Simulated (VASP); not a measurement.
# K2NaScF6 (Fm-3m) in VASP: further runs

The runs below take K2NaScF6 through single point, with r2SCAN.

Program: VASP 6.6.1. These are calculated values, not measurements. Logs are shortened: lines on timing, memory, paths and dates and some standing lists are left out, and cuts for length are marked.

**1. The structure**

The structure is cubic, space group Fm-3m (No. 225). Conventional cell: a = 8.438 Å, b = 8.438 Å, c = 8.438 Å, α = 90.00°, β = 90.00°, γ = 90.00°. K (site symmetry -43m) is surrounded by 12 F at 2.99 Å. Na (site symmetry m-3m) is surrounded by 6 F at 2.21 Å. Around Sc (site symmetry m-3m) lie 6 F at 2.01 Å. F (site symmetry 4mm) is surrounded by 1 Sc at 2.01 Å and 1 Na at 2.21 Å.

**2. Single point, r2SCAN**

The input, POSCAR:

```
K2NaScF6
1.0
    0.0000000000      4.2192413952      4.2192413952
    4.2192413952      0.0000000000      4.2192413952
    4.2192413952      4.2192413952      0.0000000000
K Na Sc F
2 1 1 6
Direct
    0.2500000000      0.2500000000      0.2500000000
    0.7500000000      0.7500000000      0.7500000000
    0.5000000000      0.5000000000      0.5000000000
    0.0000000000      0.0000000000      0.0000000000
    0.7622805618      0.2377194382      0.2377194382
    0.2377194382      0.7622805618      0.2377194382
    0.2377194382      0.7622805618      0.7622805618
    0.7622805618      0.2377194382      0.7622805618
    0.2377194382      0.2377194382      0.7622805618
    0.7622805618      0.7622805618      0.2377194382
```

The input, INCAR.step1:

```
PREC     = Accurate       # precision mode
ENCUT    = 520            # plane-wave cutoff, eV
ISMEAR   = 0              # smearing method
SIGMA    = 0.1            # smearing width, eV
LREAL    = F              # projectors in reciprocal space
LASPH    = T              # aspherical terms in the spheres
NELM     = 80             # most SCF steps
NBANDS   = 50             # bands
GGA      = PE             # functional
ALGO     = Normal         # electronic algorithm
EDIFF    = 1E-4           # SCF threshold, eV
LWAVE    = T              # write WAVECAR
LCHARG   = F              # write CHGCAR
```

The input, INCAR.step2:

```
PREC     = Accurate       # precision mode
ENCUT    = 520            # plane-wave cutoff, eV
EDIFF    = 1E-6           # SCF threshold, eV
ISMEAR   = 0              # smearing method
SIGMA    = 0.1            # smearing width, eV
LREAL    = F              # projectors in reciprocal space
LASPH    = T              # aspherical terms in the spheres
NELM     = 80             # most SCF steps
ALGO     = Normal         # electronic algorithm
ISIF     = 2              # what is computed and relaxed
LWAVE    = F              # write WAVECAR
LCHARG   = T              # write CHGCAR
METAGGA  = R2SCAN         # meta-GGA
LMIXTAU  = T            
LELF     = T              # ELF
LVHAR    = T            
NBANDS   = 50             # bands
ISTART   = 1
```

The input, KPOINTS:

```
Automatic mesh
0
Gamma
  4 4 4
```

Potentials or basis: VASP PAW PBE potentials, release 64 (K_sv, Na_pv, Sc_sv, F).

Command:

```
$ cat potpaw_PBE.64/K_sv/POTCAR potpaw_PBE.64/Na_pv/POTCAR potpaw_PBE.64/Sc_sv/POTCAR potpaw_PBE.64/F/POTCAR > POTCAR
$ cp INCAR.step1 INCAR
$ mpirun -np 1 vasp_std > vasp.out
$ cp INCAR.step2 INCAR
$ mpirun -np 1 vasp_std > vasp.out
```

OUTCAR:

```text
PREC = Accurate
   ENCUT = 520
   EDIFF = 1E-6
   ISMEAR = 0
   LREAL = F
   LASPH = T
   NELM = 80
   ISIF = 2
   METAGGA = R2SCAN
   ISTART = 1

 ion  position               nearest neighbor table
   1  0.250  0.250  0.250-
   2  0.750  0.750  0.750-
   3  0.500  0.500  0.500-   5 2.21   6 2.21   7 2.21   8 2.21   9 2.21  10 2.21
   4  0.000  0.000  0.000-   5 2.01   6 2.01   7 2.01   8 2.01   9 2.01  10 2.01
   5  0.762  0.238  0.238-   4 2.01   3 2.21
   6  0.238  0.762  0.238-   4 2.01   3 2.21
   7  0.238  0.762  0.762-   4 2.01   3 2.21
   8  0.762  0.238  0.762-   4 2.01   3 2.21
   9  0.238  0.238  0.762-   4 2.01   3 2.21
  10  0.762  0.762  0.238-   4 2.01   3 2.21

  LATTYP: Found a face centered cubic cell.
 ALAT       =     8.4384827904

  Lattice vectors:

 A1 = (   0.0000000000,   4.2192413952,   4.2192413952)
 A2 = (   4.2192413952,   0.0000000000,   4.2192413952)
 A3 = (   4.2192413952,   4.2192413952,   0.0000000000)

Analysis of symmetry for initial positions (statically):
[... 5 lines left out ...]
 face centered cubic supercell.

 Subroutine GETGRP returns: Found 48 space group operations
 (whereof 48 operations were pure point group operations)
 out of a pool of 48 trial point group operations.

The static configuration has the point symmetry O_h .

Analysis of symmetry for dynamics (positions and initial velocities):
[... 5 lines left out ...]
 face centered cubic supercell.

 Subroutine GETGRP returns: Found 48 space group operations
 (whereof 48 operations were pure point group operations)
 out of a pool of 48 trial point group operations.

The dynamic configuration has the point symmetry O_h .

 Subroutine INISYM returns: Found 48 space group operations
 (whereof 48 operations are pure point group operations),
 and found     1 'primitive' translations

----------------------------------------------------------------------------------------

                                     Primitive cell

  volume of cell :     150.2219

  direct lattice vectors                    reciprocal lattice vectors
     0.000000000  4.219241395  4.219241395    -0.118504715  0.118504715  0.118504715
     4.219241395  0.000000000  4.219241395     0.118504715 -0.118504715  0.118504715
     4.219241395  4.219241395  0.000000000     0.118504715  0.118504715 -0.118504715

  length of vectors
     5.966908404  5.966908404  5.966908404     0.205256188  0.205256188  0.205256188

[... 85 lines left out ...]
   ISIF   =      2    stress and relaxation
   ISYM   =      2    0-nonsym 1-usesym 2-fastsym
   POTIM  = 0.5000    time-step for ionic-motion
   TEBEG  =    0.0;   TEEND  =   0.0 temperature during run
   PSTRESS=    0.0 pullay stress
   NELECT =      78.0000    total number of electrons
   NUPDOWN=      -1.0000    fix difference up-down
   EMIN   =  10.00;   EMAX   =-10.00  energy-range for DOS
   EFERMI =   0.00;   METHOD = LEGACY
   ISMEAR =     0;   SIGMA  =   0.10  broadening in eV -4-tet -1-fermi 0-gaus
   EFERMI_NEDOS =   21; number of points for ismear=-14 and -15
   IALGO  =     38    algorithm
   IMIX   =      4    mixing-type and parameters
     AMIX     =   0.40;   BMIX     =  1.00
     AMIX_MAG =   1.60;   BMIX_MAG =  1.00
  volume/ion in A,a.u.               =      15.02       101.37
  Fermi-wavevector in a.u.,A,eV,Ry     =   1.315816  2.486533 23.556760  1.731373
  Thomas-Fermi vector in A             =   2.445972
   LORBIT       =      0    0 simple, 1 ext, 2 COOP (PROOUT), +10 PAW based schemes
   METAGGA = R2SCAN    functional components
   LHFCALC =     F    Hartree Fock is set to
   AEXX    =    0.0000 exact exchange contribution
   IVDW    =     0    specifies the selected vdW correction
   LEPSILON=     F    determine dielectric tensor
   LRPA    =     F    only Hartree local field effects (RPA)
 non-spin polarized calculation
 Gauss-broadening in eV      SIGMA  =   0.10
  energy-cutoff  :      520.00
  volume of cell :      150.22
 maximum number of plane-waves:      4088
 NGX is ok and might be reduce to    48
   NGX = 23   NGY = 23   NGZ = 23

 number of electron      78.0000025 magnetization

 Free energy of the ion-electron system (eV)
  ---------------------------------------------------
  ext. energy  EPLUGINS =         0.00000000
  ---------------------------------------------------
  free energy    TOTEN  =       -81.29265579 eV

  energy without entropy =      -81.29265579  energy(sigma->0) =      -81.29265579

 E-fermi :  -2.3768     XC(G=0):  -9.5684

 val. band max:       -2.9941181514   @ k =   0.0000   0.0000   0.0000
 cond. band min:       4.9169340463   @ k =   0.0000   0.0000   0.0000
 fundamental gap:      7.9110521977
 Fermi energy:        -2.3767517206

 k-point     1 :       0.0000    0.0000    0.0000
  band No.  band energies     occupation
      1     -50.2010      2.00000
      2     -30.0022      2.00000
      3     -29.9787      2.00000
      4     -28.2470      2.00000
      5     -28.2470      2.00000
      6     -28.2470      2.00000
[... 413 lines left out ...]
     49       8.9026      0.00000
     50       8.9027      0.00000

------------------------ aborting loop because EDIFF is reached ----------------------------------------

  FORCE on cell =-STRESS in cart. coord.  units (eV):
  Direction    XX          YY          ZZ          XY          YZ          ZX
  --------------------------------------------------------------------------------------
  -------------------------------------------------------------------------------------
  Total        0.2000034      0.2000034      0.2000034     -0.0000000      0.0000000      0.0000000
  in kB        2.1331174      2.1331174      2.1331174     -0.0000000      0.0000000      0.0000000
  external PRESSURE =       2.1331174 kB  Pullay stress =       0.0000000 kB

 VOLUME and BASIS-vectors are now :
 -----------------------------------------------------------------------------
  energy-cutoff  :      520.00
  volume of cell :      150.22
      direct lattice vectors                 reciprocal lattice vectors
     0.000000000  4.219241395  4.219241395    -0.118504715  0.118504715  0.118504715
     4.219241395  0.000000000  4.219241395     0.118504715 -0.118504715  0.118504715
     4.219241395  4.219241395  0.000000000     0.118504715  0.118504715 -0.118504715

 POSITION                                       TOTAL-FORCE (eV/Angst)
 -----------------------------------------------------------------------------------
      2.10962      2.10962      2.10962         0.000000     -0.000000      0.000000
      6.32886      6.32886      6.32886        -0.000000     -0.000000     -0.000000
      4.21924      4.21924      4.21924         0.000000     -0.000000      0.000000
      0.00000      0.00000      0.00000         0.000000     -0.000000      0.000000
      2.00599      4.21924      4.21924         0.144107     -0.000000      0.000000
      4.21924      2.00599      4.21924         0.000000      0.144107      0.000000
      6.43249      4.21924      4.21924        -0.144107     -0.000000      0.000000
      4.21924      6.43249      4.21924         0.000000     -0.144107      0.000000
      4.21924      4.21924      2.00599         0.000000     -0.000000      0.144107
      4.21924      4.21924      6.43249         0.000000     -0.000000     -0.144107
 -----------------------------------------------------------------------------------
    total drift:                                0.000000      0.000000      0.000000

  FREE ENERGIE OF THE ION-ELECTRON SYSTEM (eV)
  ---------------------------------------------------
  free  energy   TOTEN  =       -81.2926557917 eV

  energy  without entropy=      -81.2926557917  energy(sigma->0) =      -81.29265579
```

OSZICAR.step1:

```text
N       E                     dE             d eps       ncg     rms          rms(c)
DAV:   1     0.112081717415E+04    0.11208E+04   -0.37576E+04   800   0.165E+03
DAV:   2     0.642867759635E+02   -0.10565E+04   -0.10177E+04   944   0.514E+02
DAV:   3    -0.523944583322E+02   -0.11668E+03   -0.11549E+03   950   0.195E+02
DAV:   4    -0.608172876621E+02   -0.84228E+01   -0.83995E+01  1344   0.514E+01
DAV:   5    -0.610144166510E+02   -0.19713E+00   -0.19692E+00  1320   0.550E+00    0.194E+01
DAV:   6    -0.535213912455E+02    0.74930E+01   -0.28394E+01  1208   0.380E+01    0.838E+00
DAV:   7    -0.535987595524E+02   -0.77368E-01   -0.26443E+00  1128   0.721E+00    0.535E+00
DAV:   8    -0.535733924915E+02    0.25367E-01   -0.65967E-01  1262   0.517E+00    0.148E+00
DAV:   9    -0.535449513190E+02    0.28441E-01   -0.99258E-02  1232   0.183E+00    0.456E-01
DAV:  10    -0.535443512446E+02    0.60007E-03   -0.20240E-02  1260   0.104E+00    0.140E-01
DAV:  11    -0.535447691980E+02   -0.41795E-03   -0.43881E-03  1208   0.513E-01    0.131E-01
DAV:  12    -0.535445853128E+02    0.18389E-03   -0.17548E-03  1192   0.342E-01    0.315E-02
DAV:  13    -0.535445764888E+02    0.88241E-05   -0.94077E-05   704   0.909E-02
   1 F= -.53544576E+02 E0= -.53544576E+02  d E =-.174380E-10
```

It took 7.4 min on 1 thread of Intel Xeon Platinum 8488C (Sapphire Rapids), shared host; peak memory 0.39 GiB.

Results:

* Free energy: -81.2927 eV
* Pressure: 0.2 GPa
* Largest force: 0.144 eV/Å
* Band gap on the k mesh: 7.91 eV, direct

Forces in eV/Å, atoms in the order of the input:
```
K    0.000  0.000  0.000
K    0.000  0.000  0.000
Na   0.000  0.000  0.000
Sc   0.000  0.000  0.000
F    0.144  0.000  0.000
F    0.000  0.144  0.000
F   -0.144  0.000  0.000
F    0.000 -0.144  0.000
F    0.000  0.000  0.144
F    0.000  0.000 -0.144
```

Caveat: the PAW data sets were made with another functional, which shifts forces and pressure a little. A k mesh can miss the band edges.

(Continued in part 2 of 2.)
